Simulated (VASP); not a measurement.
# SnBr2: band edges, masses and strain, part 6 of 11

The runs below take SnBr2 at its given cell and follow the band edges through several levels. The start is a computed cell from the Materials Project.

VASP 6.6.1, plane waves and PAW; the level of theory is named at each step.

So far, least gap on mesh and path (eV): step 3 (bands on a dense mesh, PBEsol) 1.75; step 5 (bands with spin-orbit coupling, PBEsol, spin-orbit coupling) 1.70; step 8 (bands on the mesh of the strain series, PBEsol) 1.75.

### Step 9. Strained cell, atoms relaxed, strain hydrostatic -0.5 %

Level of this step: PBEsol; plane waves and PAW (Sn_d, Br) (VASP).

Strain can move atoms inside the cell where symmetry leaves them free, so a relaxation comes before the gap is read.

INCAR

```
SYSTEM = SnBr2
PREC = Accurate
ENCUT = 400
EDIFF = 1E-06
NELM = 100
ISMEAR = 0
SIGMA = 0.02
LREAL = .FALSE.
ALGO = Normal
GGA = PS
NBANDS = 20
LORBIT = 11
LWAVE = .FALSE.
LCHARG = .FALSE.
KPAR = 4
IBRION = 2
NSW = 30
ISIF = 2
EDIFFG = -0.003
```

POSCAR

```
SnBr2
1.0
    4.3081607550      0.0000000000      0.0000000000
   -2.1540803775      3.7309766566      0.0000000000
    0.0000000000      0.0000000000      6.5271054750
Sn Br
1 2
Direct
    0.0000000000      0.0000000000      0.5000000000
    0.6666666670      0.3333333330      0.2505099440
    0.3333333330      0.6666666670      0.7494900560
```

KPOINTS

```
Automatic mesh
0
Gamma
8 8 4
0 0 0
```

Potentials, in the order of the species: Sn_d and Br (PBE family, release 64).

Run with:

```
$ mpirun -np 4 vasp_std
```

Log:

```text
[... set-up lines as in an earlier step ...]
 entering main loop
       N       E                     dE             d eps       ncg     rms          rms(c)
DAV:   1     0.213837159763E+03    0.21384E+03   -0.11556E+04  1412   0.125E+03
DAV:   2     0.145120005801E+02   -0.19933E+03   -0.19118E+03  1620   0.317E+02
DAV:   3    -0.958796122557E+01   -0.24100E+02   -0.23663E+02  1672   0.112E+02
DAV:   4    -0.103832707249E+02   -0.79531E+00   -0.79370E+00  1612   0.239E+01
DAV:   5    -0.104018289554E+02   -0.18558E-01   -0.18556E-01  1768   0.367E+00    0.484E+00
DAV:   6    -0.101530036602E+02    0.24883E+00   -0.61687E-01  1892   0.492E+00    0.273E+00
DAV:   7    -0.101446061381E+02    0.83975E-02   -0.17241E-01  1792   0.204E+00    0.100E+00
DAV:   8    -0.101458481337E+02   -0.12420E-02   -0.20589E-02  1680   0.119E+00    0.137E-01
DAV:   9    -0.101459511229E+02   -0.10299E-03   -0.18854E-03  1588   0.314E-01    0.794E-02
DAV:  10    -0.101460837425E+02   -0.13262E-03   -0.24526E-04  1552   0.864E-02    0.356E-02
DAV:  11    -0.101461188604E+02   -0.35118E-04   -0.65490E-05  1624   0.547E-02    0.613E-03
DAV:  12    -0.101461204512E+02   -0.15908E-05   -0.81062E-06  1668   0.181E-02    0.337E-03
DAV:  13    -0.101461207975E+02   -0.34634E-06   -0.59533E-07  1172   0.454E-03
   1 F= -.10146121E+02 E0= -.10146121E+02  d E =-.101461E+02
 curvature:   0.00 expect dE= 0.000E+00 dE for cont linesearch  0.000E+00
 trial: gam= 0.00000 g(F)=  0.624E-03 g(S)=  0.000E+00 ort = 0.000E+00 (trialstep = 0.100E+01)
 search vector abs. value=  0.624E-03
 bond charge predicted
       N       E                     dE             d eps       ncg     rms          rms(c)
DAV:   1    -0.101465534021E+02   -0.43295E-03   -0.40772E-02  1408   0.839E-01    0.943E-02
DAV:   2    -0.101466902614E+02   -0.13686E-03   -0.15229E-03  1528   0.215E-01    0.255E-02
DAV:   3    -0.101466873472E+02    0.29142E-05   -0.18104E-05  1624   0.289E-02    0.204E-02
DAV:   4    -0.101466856683E+02    0.16789E-05   -0.53869E-06  1572   0.118E-02    0.864E-03
DAV:   5    -0.101466856493E+02    0.19014E-07   -0.82255E-07   828   0.514E-03
   2 F= -.10146686E+02 E0= -.10146686E+02  d E =-.564852E-03
[...]
3 F= -.10147668E+02 E0= -.10147668E+02  d E =-.154757E-02
 curvature:  -2.43 expect dE=-0.938E-04 dE for cont linesearch -0.938E-04
 ZBRENT: extrapolating
 opt :   5.3151  next Energy=   -10.147770 (dE=-0.165E-02)
 bond charge predicted
       N       E                     dE             d eps       ncg     rms          rms(c)
DAV:   1    -0.101475375464E+02    0.13050E-03   -0.70154E-02  1408   0.110E+00    0.125E-01
DAV:   2    -0.101477713632E+02   -0.23382E-03   -0.26165E-03  1512   0.280E-01    0.320E-02
DAV:   3    -0.101477668895E+02    0.44737E-05   -0.30982E-05  1628   0.378E-02    0.258E-02
DAV:   4    -0.101477643676E+02    0.25219E-05   -0.85839E-06  1572   0.149E-02    0.109E-02
DAV:   5    -0.101477643843E+02   -0.16714E-07   -0.14192E-06  1212   0.661E-03
   4 F= -.10147764E+02 E0= -.10147764E+02  d E =-.164359E-02
 curvature:  -2.64 expect dE=-0.181E-08 dE for cont linesearch -0.181E-08
 trial: gam= 0.00000 g(F)=  0.685E-09 g(S)=  0.000E+00 ort =-0.654E-06 (trialstep = 0.186E+01)
 search vector abs. value=  0.785E-09
 reached required accuracy - stopping structural energy minimisation
```

Run time: 13 s. Hardware: 4 MPI ranks of Intel Xeon 6975P-C (Granite Rapids), shared host; peak memory 0.85 GiB; 51 s of CPU time.

OUTCAR, selected parts (step 9):

```text
   ENCUT  =  400.0 eV  29.40 Ry    5.42 a.u.   7.03  7.03 10.64*2*pi/ulx,y,z

   NELECT =      28.0000    total number of electrons

 E-fermi :   1.4680

 k-point     1 :       0.0000    0.0000    0.0000
  band No.  band energies     occupation
    ...
     10      -0.4818      2.00000
     11      -0.4394      2.00000
     12      -0.4394      2.00000
     13      -0.0373      2.00000
     14       0.2033      2.00000
     15       3.3977      0.00000
     16       4.8868      0.00000
     17       4.8868      0.00000
     18       8.0850      0.00000
     19       9.5405      0.00000
    ...

  Total       -0.1543388     -0.1543388     -0.0634026     -0.0000000      0.0000000      0.0000000
  in kB       -2.3569510     -2.3569510     -0.9682384     -0.0000000      0.0000000      0.0000000
  external PRESSURE =      -1.8940468 kB  Pullay stress =       0.0000000 kB

 POSITION                                       TOTAL-FORCE (eV/Angst)
 -----------------------------------------------------------------------------------
      0.00000      0.00000      3.26355         0.000000      0.000000      0.000000
      2.15408      1.24366      1.61449         0.000000      0.000000      0.000084
     -0.00000      2.48732      4.91261        -0.000000     -0.000000     -0.000084
 -----------------------------------------------------------------------------------
    total drift:                               -0.000000      0.000000      0.000000

  FREE ENERGIE OF THE ION-ELECTRON SYSTEM (eV)
  ---------------------------------------------------
  free  energy   TOTEN  =       -10.1477643843 eV

  energy  without entropy=      -10.1477643843  energy(sigma->0) =      -10.14776438

[... 5 parts as in an earlier step ...]

[... 12 further parts left out ...]
```

Relaxation path:

| step | energy less that of the first step (eV) | largest force (eV/Å) |
| --- | --- | --- |
| 1 | 0.0000 | 0.0804 |
| 2 | -0.0006 | 0.0656 |
| 3 | -0.0015 | 0.0200 |
| 4 | -0.0016 | 0.0001 |

The atoms that moved most (Å):

```
atom     dx     dy      dz  length
 Br3  0.000  0.000   0.021   0.021
 Br2  0.000  0.000  -0.021   0.021
```

Final coordinates:

```cif
data_structure
_symmetry_space_group_name_H-M 'P 1'
_symmetry_Int_Tables_number 1
_cell_length_a 4.3082
_cell_length_b 4.3082
_cell_length_c 6.5271
_cell_angle_alpha 90.000
_cell_angle_beta 90.000
_cell_angle_gamma 120.000
_cell_volume 104.91
loop_
_atom_site_label
_atom_site_type_symbol
_atom_site_fract_x
_atom_site_fract_y
_atom_site_fract_z
_atom_site_occupancy
Sn1 Sn 0.00000 0.00000 0.50000 1
Br2 Br 0.66667 0.33333 0.24735 1
Br3 Br 0.33333 0.66667 0.75265 1
```

Numbers from this step:

| Property | Result |
| --- | --- |
| SCF cycles | 28 |
| bands | 20 |
| Fermi energy | 1.468 eV |
| pressure | -0.1894 GPa |
| valence top at k | 0.375, 0.25, 0.5 |
| gap on the k-mesh | 1.836 eV |
| least direct gap on the k-mesh | 2.015 eV |

The relaxation ends 0.5 meV an atom lower, with a largest force of 8.4e-5 eV/Å.

### Step 10. Bands of the strained cell, strain hydrostatic -0.5 %

The gap is read at the strained, relaxed geometry.

INCAR: that of step 9 with these lines changed.

```diff
@@ -10,3 +10,3 @@
 GGA = PS
-NBANDS = 20
+NBANDS = 27
 LORBIT = 11
@@ -15,5 +15,2 @@
 KPAR = 4
-IBRION = 2
-NSW = 30
 ISIF = 2
-EDIFFG = -0.003
```

POSCAR

```
SnBr2
1.0
    4.3081607550      0.0000000000      0.0000000000
   -2.1540803775      3.7309766566      0.0000000000
    0.0000000000      0.0000000000      6.5271054750
Sn Br
1 2
Direct
    0.0000000000      0.0000000000      0.5000000000
    0.6666666670      0.3333333330      0.2473518238
    0.3333333330      0.6666666670      0.7526481762
```

KPOINTS is that of step 9.

KPOINTS_OPT

```
Line mode
16
Line-mode
Reciprocal
  0.00000000   0.00000000   0.00000000 GAMMA
  0.50000000   0.00000000   0.00000000 M

  0.50000000   0.00000000   0.00000000 M
  0.33333333   0.33333333   0.00000000 K

  0.33333333   0.33333333   0.00000000 K
  0.00000000   0.00000000   0.00000000 GAMMA

  0.00000000   0.00000000   0.00000000 GAMMA
  0.00000000   0.00000000   0.50000000 A

  0.00000000   0.00000000   0.50000000 A
  0.50000000   0.00000000   0.50000000 L

  0.50000000   0.00000000   0.50000000 L
  0.33333333   0.33333333   0.50000000 H

  0.33333333   0.33333333   0.50000000 H
  0.00000000   0.00000000   0.50000000 A

  0.50000000   0.00000000   0.50000000 L
  0.50000000   0.00000000   0.00000000 M

  0.33333333   0.33333333   0.00000000 K
  0.33333333   0.33333333   0.50000000 H
```

Run with:

```
$ mpirun -np 4 vasp_std
```

Log:

```text
[... set-up lines as in an earlier step ...]
 entering main loop
       N       E                     dE             d eps       ncg     rms          rms(c)
DAV:   1     0.222560876114E+03    0.22256E+03   -0.10911E+04  1953   0.929E+02
DAV:   2     0.198456262975E+02   -0.20272E+03   -0.18776E+03  2041   0.280E+02
DAV:   3    -0.942847303887E+01   -0.29274E+02   -0.28807E+02  2298   0.984E+01
DAV:   4    -0.103932866916E+02   -0.96481E+00   -0.96352E+00  2328   0.203E+01
DAV:   5    -0.104125989841E+02   -0.19312E-01   -0.19310E-01  2455   0.297E+00    0.476E+00
DAV:   6    -0.101545247007E+02    0.25807E+00   -0.53478E-01  2688   0.367E+00    0.271E+00
DAV:   7    -0.101462844316E+02    0.82403E-02   -0.15824E-01  2127   0.151E+00    0.100E+00
DAV:   8    -0.101476069107E+02   -0.13225E-02   -0.19339E-02  2314   0.908E-01    0.134E-01
DAV:   9    -0.101476127741E+02   -0.58634E-05   -0.23307E-03  2372   0.282E-01    0.781E-02
DAV:  10    -0.101477263472E+02   -0.11357E-03   -0.26073E-04  2144   0.792E-02    0.393E-02
DAV:  11    -0.101477639776E+02   -0.37630E-04   -0.77894E-05  2248   0.482E-02    0.106E-02
DAV:  12    -0.101477636896E+02    0.28802E-06   -0.82306E-06  2341   0.159E-02
   1 F= -.10147764E+02 E0= -.10147764E+02  d E =-.140562E-20
 Start KPOINTS_OPT (optional k-point list driver)
k-point batch [1-35\144]
       N       E                     dE             ncg
DAV:   1    -0.113007667351E+04   -0.20644E+05     1949
DAV:   2    -0.817673662583E+04   -0.70467E+04     2006
DAV:   3    -0.918940333112E+04   -0.10127E+04     2242
DAV:   4    -0.922367523648E+04   -0.34272E+02     2353
DAV:   5    -0.922439324549E+04   -0.71801E+00     2589
DAV:   6    -0.922441211301E+04   -0.18868E-01     2326
DAV:   7    -0.922441343248E+04   -0.13195E-02     2947
DAV:   8    -0.922441343731E+04   -0.48385E-05     1947
DAV:   9    -0.922441343750E+04   -0.18498E-06     1718
[...]
k-point batch [141-144\144]
       N       E                     dE             ncg
DAV:   1     0.215076899500E+05   -0.33194E+04      222
DAV:   2     0.207069631255E+05   -0.80073E+03      240
DAV:   3     0.205911297277E+05   -0.11583E+03      250
DAV:   4     0.205873766192E+05   -0.37531E+01      256
DAV:   5     0.205873006062E+05   -0.76013E-01      280
DAV:   6     0.205872981590E+05   -0.24471E-02      264
DAV:   7     0.205872979817E+05   -0.17733E-03      344
DAV:   8     0.205872979812E+05   -0.53061E-06      232
```

Run time: 23 s. Hardware: 4 MPI ranks; peak memory 0.95 GiB; 89 s of CPU time.

OUTCAR, selected parts (step 10):

```text
   NELECT =      28.0000    total number of electrons

 E-fermi :   1.4433

 k-point     1 :       0.0000    0.0000    0.0000
  band No.  band energies     occupation
    ...
     10      -0.4818      2.00000
     11      -0.4395      2.00000
     12      -0.4395      2.00000
     13      -0.0375      2.00000
     14       0.2030      2.00000
     15       3.3972      0.00000
     16       4.8865      0.00000
     17       4.8865      0.00000
     18       8.0841      0.00000
     19       9.5397      0.00000
    ...

  Total       -0.1519713     -0.1519713     -0.0597600     -0.0000000      0.0000000      0.0000000
  in kB       -2.3207969     -2.3207969     -0.9126111     -0.0000000      0.0000000      0.0000000
  external PRESSURE =      -1.8514016 kB  Pullay stress =       0.0000000 kB

 POSITION                                       TOTAL-FORCE (eV/Angst)
 -----------------------------------------------------------------------------------
      0.00000      0.00000      3.26355         0.000000      0.000000      0.000000
      2.15408      1.24366      1.61449        -0.000000      0.000000      0.000997
     -0.00000      2.48732      4.91261         0.000000     -0.000000     -0.000997
 -----------------------------------------------------------------------------------
    total drift:                               -0.000000     -0.000000      0.000000

  FREE ENERGIE OF THE ION-ELECTRON SYSTEM (eV)
  ---------------------------------------------------
  free  energy   TOTEN  =       -10.1477636896 eV

  energy  without entropy=      -10.1477636896  energy(sigma->0) =      -10.14776369

[... 8 parts as in an earlier step ...]

[... 9 further parts left out ...]
```

This step gave:

```
SCF cycles                        : 12
bands                             : 27
Fermi energy                      : 1.443 eV
pressure                          : -0.1851 GPa
least gap on mesh and path        : 1.761 eV
least direct gap on mesh and path : 2.015 eV
valence top at k                  : 0.3333, 0.3333, 0.5
```

The electronic bands at the labelled points (eV, zero at the valence-band top; v1 is the highest filled band, c1 the lowest empty one):

```
          point     v4     v3     v2     v1    c1    c2    c3    c4
              Γ  -1.83  -1.83  -1.43  -1.19  2.01  3.49  3.49  6.69
0.53 of the way  -2.55  -1.64  -1.57  -0.27  2.60  3.68  3.86  6.23
              M  -2.86  -1.96  -1.68  -0.49  2.69  4.00  4.66  5.51
0.47 of the way  -2.85  -2.01  -1.99  -0.40  3.26  4.07  4.59  5.87
              K  -2.98  -2.16  -2.16  -0.38  4.11  4.11  4.45  6.70
0.53 of the way  -2.10  -2.05  -1.52  -0.22  3.06  3.20  3.99  6.55
              Γ  -1.83  -1.83  -1.43  -1.19  2.01  3.49  3.49  6.69
0.47 of the way  -1.93  -1.77  -1.77  -0.63  1.90  3.44  3.44  6.96
              A  -1.96  -1.73  -1.73  -0.25  1.76  3.37  3.37  7.40
0.53 of the way  -2.26  -2.02  -1.80  -0.40  2.81  3.93  3.94  6.44
              L  -2.42  -1.90  -1.84  -0.67  2.93  4.13  4.27  6.15
0.47 of the way  -2.79  -1.75  -1.65  -0.33  3.21  3.88  4.19  6.63
              H  -3.24  -1.60  -1.60   0.00  3.50  3.50  4.30  7.70
0.53 of the way  -2.31  -1.90  -1.82  -0.27  2.96  3.63  4.05  6.60
              A  -1.96  -1.73  -1.73  -0.25  1.76  3.37  3.37  7.40
      jump to L  -2.42  -1.90  -1.84  -0.67  2.93  4.13  4.27  6.15
0.53 of the way  -2.73  -1.80  -1.77  -0.64  2.82  4.12  4.40  5.79
              M  -2.86  -1.96  -1.68  -0.49  2.69  4.00  4.66  5.51
      jump to K  -2.98  -2.16  -2.16  -0.38  4.11  4.11  4.45  6.70
0.47 of the way  -3.10  -1.90  -1.90  -0.21  3.83  3.83  4.38  6.99
              H  -3.24  -1.60  -1.60   0.00  3.50  3.50  4.30  7.70
```

Of the projections kept (Sn, Br), the largest for each band there; the rest of the weight can lie on other orbitals:

```
point       v4       v3       v2       v1       c1       c2       c3       c4
    Γ  Br 0.97  Br 0.97  Br 0.95  Br 0.67  Sn 0.77  Sn 0.81  Sn 0.81  Br 0.55
    M  Br 0.84  Br 0.96  Br 0.97  Br 0.67  Sn 0.66  Sn 0.69  Sn 0.53  Br 0.62
    K  Br 0.81  Br 0.97  Br 0.97  Br 0.67  Sn 0.52  Sn 0.52  Sn 0.61  Br 0.78
    Γ  Br 0.97  Br 0.97  Br 0.95  Br 0.67  Sn 0.77  Sn 0.81  Sn 0.81  Br 0.55
    A  Br 0.91  Br 0.97  Br 0.97  Br 0.72  Sn 0.81  Sn 0.82  Sn 0.82  Br 0.62
    L  Br 0.85  Br 0.97  Br 0.95  Br 0.67  Sn 0.53  Sn 0.64  Sn 0.65  Br 0.58
```

For the least gap on mesh and path, step 8 gave 1.75 eV; this run, with strain hydrostatic -0.5 %, gives 1.76 eV.

### Step 11. Strained cell, atoms relaxed, strain hydrostatic 0.5 %

INCAR: that of step 10 with these lines changed.

```diff
@@ -10,3 +10,3 @@
 GGA = PS
-NBANDS = 27
+NBANDS = 20
 LORBIT = 11
@@ -15,2 +15,5 @@
 KPAR = 4
+IBRION = 2
+NSW = 30
 ISIF = 2
+EDIFFG = -0.003
```

POSCAR

```
SnBr2
1.0
    4.3514588530      0.0000000000      0.0000000000
   -2.1757294265      3.7684739094      0.0000000000
    0.0000000000      0.0000000000      6.5927045250
Sn Br
1 2
Direct
    0.0000000000      0.0000000000      0.5000000000
    0.6666666670      0.3333333330      0.2505099440
    0.3333333330      0.6666666670      0.7494900560
```

KPOINTS is that of step 10.

Run with:

```
$ mpirun -np 4 vasp_std
```

Log:

```text
[... set-up lines as in an earlier step ...]
 entering main loop
       N       E                     dE             d eps       ncg     rms          rms(c)
DAV:   1     0.217791603019E+03    0.21779E+03   -0.11472E+04  1416   0.125E+03
DAV:   2     0.162001499305E+02   -0.20159E+03   -0.19396E+03  1616   0.319E+02
DAV:   3    -0.955338259724E+01   -0.25754E+02   -0.25191E+02  1732   0.115E+02
DAV:   4    -0.104083644028E+02   -0.85498E+00   -0.85347E+00  1632   0.237E+01
[...]
DAV:  11    -0.101410022574E+02   -0.43076E-04   -0.82219E-05  1580   0.592E-02    0.593E-03
DAV:  12    -0.101410034839E+02   -0.12265E-05   -0.98111E-06  1656   0.200E-02    0.354E-03
DAV:  13    -0.101410038566E+02   -0.37269E-06   -0.68141E-07  1228   0.495E-03
   1 F= -.10141004E+02 E0= -.10141004E+02  d E =-.101410E+02
[...]
2 F= -.10141527E+02 E0= -.10141527E+02  d E =-.523026E-03
[...]
3 F= -.10142483E+02 E0= -.10142483E+02  d E =-.147909E-02
[...]
4 F= -.10141639E+02 E0= -.10141639E+02  d E =-.635379E-03
[...]
5 F= -.10142618E+02 E0= -.10142618E+02  d E =-.161388E-02
[...]
reached required accuracy - stopping structural energy minimisation
```

The job ended after 17 s (4 MPI ranks; peak memory 0.87 GiB; 64 s of CPU time).

OUTCAR, selected parts (step 11):

```text
  Total       -0.3836625     -0.3836625     -0.1123838      0.0000000     -0.0000000      0.0000000
  in kB       -5.6858575     -5.6858575     -1.6655219      0.0000000     -0.0000000      0.0000000
  external PRESSURE =      -4.3457456 kB  Pullay stress =       0.0000000 kB

 POSITION                                       TOTAL-FORCE (eV/Angst)
 -----------------------------------------------------------------------------------
      0.00000      0.00000      3.29635        -0.000000      0.000000      0.000000
      2.17573      1.25616      1.67258        -0.000000      0.000000     -0.001083
     -0.00000      2.51232      4.92012         0.000000      0.000000      0.001083
 -----------------------------------------------------------------------------------
    total drift:                                0.000000      0.000000      0.000000

  FREE ENERGIE OF THE ION-ELECTRON SYSTEM (eV)
  ---------------------------------------------------
  free  energy   TOTEN  =       -10.1426177349 eV

  energy  without entropy=      -10.1426177349  energy(sigma->0) =      -10.14261773

[... 2 parts as in an earlier step ...]

[... 2 further parts left out ...]
[key lines of the parts left out:]
E-fermi :   1.2197
```

Relaxation path:

```
step  energy less that of the first step (eV)  largest force (eV/Å)
   1                                   0.0000                0.0771
   2                                  -0.0005                0.0636
   3                                  -0.0015                0.0229
   4                                  -0.0006                0.0600
   5                                  -0.0016                0.0011
```

The atoms that moved most (Å):

| atom | dx | dy | dz | length |
| --- | --- | --- | --- | --- |
| Br2 | 0.000 | 0.000 | 0.021 | 0.021 |
| Br3 | 0.000 | 0.000 | -0.021 | 0.021 |

Final coordinates:

```cif
data_structure
_symmetry_space_group_name_H-M 'P 1'
_symmetry_Int_Tables_number 1
_cell_length_a 4.3515
_cell_length_b 4.3515
_cell_length_c 6.5927
_cell_angle_alpha 90.000
_cell_angle_beta 90.000
_cell_angle_gamma 120.000
_cell_volume 108.11
loop_
_atom_site_label
_atom_site_type_symbol
_atom_site_fract_x
_atom_site_fract_y
_atom_site_fract_z
_atom_site_occupancy
Sn1 Sn 0.00000 0.00000 0.50000 1
Br2 Br 0.66667 0.33333 0.25370 1
Br3 Br 0.33333 0.66667 0.74630 1
```

The relaxation ends 0.5 meV an atom lower, with a largest force of 0.0011 eV/Å.

(Continued in part 7 of 11.)

[Lines on the potential files, build, host, timing and source positions are cut from VASP's logs without a mark.]

[Logs are printed without paths, hosts, clocks, repeated set-up lines and the standing remarks that a program may print on its own settings, such as how far it seeks lower states.]

[Hosts, paths, dates, database ids (printed as entryN), source tags and the programs' standing remarks are cut or masked in the printed files.]

[In band tables of VASP the shares of atoms and orbitals are scaled to a sum of 1 inside the atoms' spheres.]
